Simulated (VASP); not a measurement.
# Hf2Cu (I4/mmm) in VASP: single point with r2SCAN

Aim: the single point of Hf2Cu with r2SCAN.

Program: VASP 6.6.1. These are calculated values, not measurements. Logs are shortened: lines on timing, memory, paths and dates and some standing lists are left out, and cuts for length are marked.

### 1 The cell of the first run

Symmetry: I4/mmm, No. 139, tetragonal system. Conventional cell: a = 3.158 Å, b = 3.158 Å, c = 11.588 Å, α = 90.00°, β = 90.00°, γ = 90.00°. Hf (site symmetry 4mm) has 4 Cu at 2.88 Å and 9 Hf at 3.11 to 3.63 Å within 3.8 Å. Cu (site symmetry 4/mmm) has 8 Hf at 2.88 Å and 4 Cu at 3.16 Å within 3.8 Å.

### 2 Single point, r2SCAN (strain along c alone, the other axes held: +4.0 %, then relaxed in part)

File POSCAR:

```
Hf2Cu
1.0
    3.1583688091      0.0000000000      0.0000000000
    0.0000000000      3.1583688091      0.0000000000
    0.0000000000      0.0000000000     11.5884575674
Hf Cu
4 2
Direct
    0.0000000000      0.0000000000      0.3432135844
    0.5000000000      0.5000000000      0.1567864156
    0.5000000000      0.5000000000      0.8432135844
    0.0000000000      0.0000000000      0.6567864156
    0.0000000000      0.0000000000      0.0000000000
    0.5000000000      0.5000000000      0.5000000000
```

File INCAR.step1:

```
PREC = Accurate
ENCUT = 520
ISMEAR = 0
SIGMA = 0.1
LREAL = False
LASPH = True
NELM = 60
NBANDS = 40
GGA = PE
ALGO = Normal
EDIFF = 1E-4
LWAVE = True
LCHARG = False
```

File INCAR.step2:

```
PREC = Accurate
ENCUT = 520
EDIFF = 1E-6
ISMEAR = 0
SIGMA = 0.1
LREAL = False
LASPH = True
NELM = 60
ALGO = Normal
ISIF = 2
LWAVE = False
LCHARG = False
METAGGA = R2SCAN
LMIXTAU = True
NBANDS = 40
ISTART = 1
```

File KPOINTS:

```
Automatic mesh
0
Gamma
  12 12 4
```

Potentials or basis: VASP PAW PBE potentials, release 64 (Hf_pv, Cu).

The run is started by

```bash
> cat potpaw_PBE.64/Hf_pv/POTCAR potpaw_PBE.64/Cu/POTCAR > POTCAR
> cp INCAR.step1 INCAR
> mpirun -np 1 vasp_std > vasp.out
> cp INCAR.step2 INCAR
> mpirun -np 1 vasp_std > vasp.out
```

OUTCAR:

```text
PREC = Accurate
   ENCUT = 520
   EDIFF = 1E-6
   ISMEAR = 0
   LREAL = False
   LASPH = True
   NELM = 60
   ISIF = 2
   METAGGA = R2SCAN
   ISTART = 1

 ion  position               nearest neighbor table
   1  0.000  0.000  0.343-   6 2.88   6 2.88   6 2.88   6 2.88   2 3.11   2 3.11   2 3.11   2 3.11
                             4 3.63
   2  0.500  0.500  0.157-   5 2.88   5 2.88   5 2.88   5 2.88   1 3.11   1 3.11   1 3.11   1 3.11
                             3 3.63
   3  0.500  0.500  0.843-   5 2.88   5 2.88   5 2.88   5 2.88   4 3.11   4 3.11   4 3.11   4 3.11
                             2 3.63
   4  0.000  0.000  0.657-   6 2.88   6 2.88   6 2.88   6 2.88   3 3.11   3 3.11   3 3.11   3 3.11
                             1 3.63
   5  0.000  0.000  0.000-   2 2.88   3 2.88   2 2.88   3 2.88   2 2.88   3 2.88   2 2.88   3 2.88

   6  0.500  0.500  0.500-   1 2.88   4 2.88   1 2.88   4 2.88   1 2.88   4 2.88   1 2.88   4 2.88

  LATTYP: Found a simple tetragonal cell.
 ALAT       =     3.1583688091
 C/A-ratio  =     3.6691274097

  Lattice vectors:

 A1 = (   3.1583688091,   0.0000000000,   0.0000000000)
 A2 = (   0.0000000000,   3.1583688091,   0.0000000000)
 A3 = (   0.0000000000,   0.0000000000,  11.5884575674)

Analysis of symmetry for initial positions (statically):
=====================================================================
 Subroutine PRICEL returns following result:

  LATTYP: Found a body centered tetragonal cell.
 ALAT       =     3.1583688091
 C/A-ratio  =     3.6691274097

  Lattice vectors:

 A1 = (  -1.5791844045,   1.5791844045,   5.7942287837)
 A2 = (   1.5791844045,  -1.5791844045,   5.7942287837)
 A3 = (   1.5791844045,   1.5791844046,  -5.7942287837)

   2 primitive cells build up your supercell.

 Routine SETGRP: Setting up the symmetry group for a
 simple tetragonal supercell.

 Subroutine GETGRP returns: Found 16 space group operations
 (whereof 16 operations were pure point group operations)
 out of a pool of 16 trial point group operations.

The static configuration has the point symmetry D_4h.

Analysis of symmetry for dynamics (positions and initial velocities):
=====================================================================
 Subroutine PRICEL returns following result:

  LATTYP: Found a body centered tetragonal cell.
 ALAT       =     3.1583688091
 C/A-ratio  =     3.6691274097

  Lattice vectors:

 A1 = (  -1.5791844045,   1.5791844045,   5.7942287837)
 A2 = (   1.5791844045,  -1.5791844045,   5.7942287837)
[... 117 lines left out ...]
   IBRION =     -1    ionic relax: 0-MD 1-quasi-New 2-CG
   NFREE  =      0    steps in history (QN), initial steepest desc. (CG)
   ISIF   =      2    stress and relaxation
   ISYM   =      2    0-nonsym 1-usesym 2-fastsym
   POTIM  = 0.5000    time-step for ionic-motion
   TEBEG  =    0.0;   TEEND  =   0.0 temperature during run
   PSTRESS=    0.0 pullay stress
   NELECT =      62.0000    total number of electrons
   NUPDOWN=      -1.0000    fix difference up-down
   EMIN   =  10.00;   EMAX   =-10.00  energy-range for DOS
   EFERMI =   0.00;   METHOD = LEGACY
   ISMEAR =     0;   SIGMA  =   0.10  broadening in eV -4-tet -1-fermi 0-gaus
   EFERMI_NEDOS =   21; number of points for ismear=-14 and -15
   IALGO  =     38    algorithm
   IMIX   =      4    mixing-type and parameters
     AMIX     =   0.40;   BMIX     =  1.00
     AMIX_MAG =   1.60;   BMIX_MAG =  1.00
  volume/ion in A,a.u.               =      19.27       130.02
  Fermi-wavevector in a.u.,A,eV,Ry     =   1.330112  2.513548 24.071408  1.769199
  Thomas-Fermi vector in A             =   2.459224
   LORBIT       =      0    0 simple, 1 ext, 2 COOP (PROOUT), +10 PAW based schemes
   METAGGA = R2SCAN    functional components
   LHFCALC =     F    Hartree Fock is set to
   AEXX    =    0.0000 exact exchange contribution
   IVDW    =     0    specifies the selected vdW correction
   LEPSILON=     F    determine dielectric tensor
   LRPA    =     F    only Hartree local field effects (RPA)
 non-spin polarized calculation
 Gauss-broadening in eV      SIGMA  =   0.10
  energy-cutoff  :      520.00
  volume of cell :      115.60
 maximum number of plane-waves:      3160
 NGX is ok and might be reduce to    24
   NGX = 11   NGY = 11   NGZ = 43

 number of electron      62.0000022 magnetization

 Free energy of the ion-electron system (eV)
  ---------------------------------------------------
  ext. energy  EPLUGINS =         0.00000000
  ---------------------------------------------------
  free energy    TOTEN  =      -203.10411809 eV

  energy without entropy =     -203.08938272  energy(sigma->0) =     -203.09675040

 E-fermi :   5.0891     XC(G=0): -12.4015

 val. band max:        5.0795568713   @ k =   0.3333   0.0833   0.2500
 cond. band min:       5.0940148423   @ k =   0.4167   0.0000   0.2500
 fundamental gap:      0.0144579710
 Fermi energy:         5.0890824378

 k-point     1 :       0.0000    0.0000    0.0000
  band No.  band energies     occupation
      1     -26.8785      2.00000
      2     -26.8176      2.00000
      3     -26.4880      2.00000
      4     -26.4880      2.00000
      5     -26.4843      2.00000
      6     -26.4843      2.00000
[... 1021 lines left out ...]
     39       8.5463      0.00000
     40       8.8501      0.00000

 [... further k-points ...]

------------------------ aborting loop because EDIFF is reached ----------------------------------------

  FORCE on cell =-STRESS in cart. coord.  units (eV):
  Direction    XX          YY          ZZ          XY          YZ          ZX
  --------------------------------------------------------------------------------------
  -------------------------------------------------------------------------------------
  Total       -2.8693481     -2.8693481     -5.1555574      0.0000000     -0.0000000     -0.0000000
  in kB      -39.7688019    -39.7688019    -71.4553730      0.0000000     -0.0000000     -0.0000000
  external PRESSURE =     -50.3309922 kB  Pullay stress =       0.0000000 kB

 VOLUME and BASIS-vectors are now :
 -----------------------------------------------------------------------------
  energy-cutoff  :      520.00
  volume of cell :      115.60
      direct lattice vectors                 reciprocal lattice vectors
     3.158368809  0.000000000  0.000000000     0.316619135  0.000000000  0.000000000
     0.000000000  3.158368809  0.000000000     0.000000000  0.316619135  0.000000000
     0.000000000  0.000000000 11.588457567     0.000000000  0.000000000  0.086292761

 POSITION                                       TOTAL-FORCE (eV/Angst)
 -----------------------------------------------------------------------------------
      0.00000      0.00000      3.97732         0.000000     -0.000000     -0.047012
      1.57918      1.57918      1.81691         0.000000     -0.000000      0.047012
      1.57918      1.57918      9.77154        -0.000000     -0.000000     -0.047012
      0.00000      0.00000      7.61114         0.000000      0.000000      0.047012
      0.00000      0.00000      0.00000        -0.000000      0.000000      0.000000
      1.57918      1.57918      5.79423        -0.000000      0.000000      0.000000
 -----------------------------------------------------------------------------------
    total drift:                                0.000000     -0.000000      0.000000

  FREE ENERGIE OF THE ION-ELECTRON SYSTEM (eV)
  ---------------------------------------------------
  free  energy   TOTEN  =      -203.1041180852 eV

  energy  without entropy=     -203.0893827211  energy(sigma->0) =     -203.09675040
```

OUTCAR.step1:

```text
PREC = Accurate
   ENCUT = 520
   ISMEAR = 0
   LREAL = False
   LASPH = True
[... 1290 lines left out ...]
      1.57918      1.57918      9.77154        -0.000000      0.000000     -0.094955
      0.00000      0.00000      7.61114         0.000000     -0.000000      0.094955
      0.00000      0.00000      0.00000         0.000000      0.000000     -0.000000
      1.57918      1.57918      5.79423        -0.000000      0.000000     -0.000000
 -----------------------------------------------------------------------------------
    total drift:                                0.000000     -0.000000      0.000000

  FREE ENERGIE OF THE ION-ELECTRON SYSTEM (eV)
  ---------------------------------------------------
  free  energy   TOTEN  =       -48.0772428826 eV

  energy  without entropy=      -48.0604131585  energy(sigma->0) =      -48.06882802
```

OSZICAR.step1:

```text
N       E                     dE             d eps       ncg     rms          rms(c)
DAV:   1     0.543451089689E+03    0.54345E+03   -0.29496E+04  6752   0.180E+03
DAV:   2    -0.271482611652E+00   -0.54372E+03   -0.52617E+03  6944   0.475E+02
DAV:   3    -0.502256196487E+02   -0.49954E+02   -0.45225E+02  8736   0.130E+02
[... 17 lines left out ...]
DAV:  21    -0.480780677438E+02    0.92203E-02   -0.14885E-02  9968   0.214E+00    0.188E+00
DAV:  22    -0.480780097015E+02    0.58042E-04   -0.19356E-03  7560   0.198E-01    0.159E+00
DAV:  23    -0.480774688970E+02    0.54080E-03   -0.58189E-04  7904   0.307E-01    0.115E+00
DAV:  24    -0.480773036886E+02    0.16521E-03   -0.45482E-04  5992   0.186E-01    0.751E-01
DAV:  25    -0.480772428826E+02    0.60806E-04   -0.29783E-04  5760   0.191E-01
   1 F= -.48077243E+02 E0= -.48068828E+02  d E =-.168297E-01
```

Wall time 52 min (1 thread of Intel Xeon 8259CL, shared host); peak memory 0.46 GiB.

What came out:

| Quantity | Value |
| --- | --- |
| Free energy | -203.1041 eV |
| Pressure | -5.0 GPa |
| Largest force | 0.047 eV/Å |
| Band gap on the k mesh | zero (bands 31 and 32 overlap by 1.81 eV) |

Forces on the atoms (eV/Å):
```
Hf   0.000  0.000 -0.047
Hf   0.000  0.000  0.047
Hf   0.000  0.000 -0.047
Hf   0.000  0.000  0.047
Cu   0.000  0.000  0.000
Cu   0.000  0.000  0.000
```

Caveat: the cell differs from its parent crystal (strain along c alone, the other axes held: +4.0 %, then relaxed in part); the cell stands under tension; the PAW data sets were made with another functional, which shifts forces and pressure a little; spin-orbit coupling is left out, which moves the levels of the heavy elements.
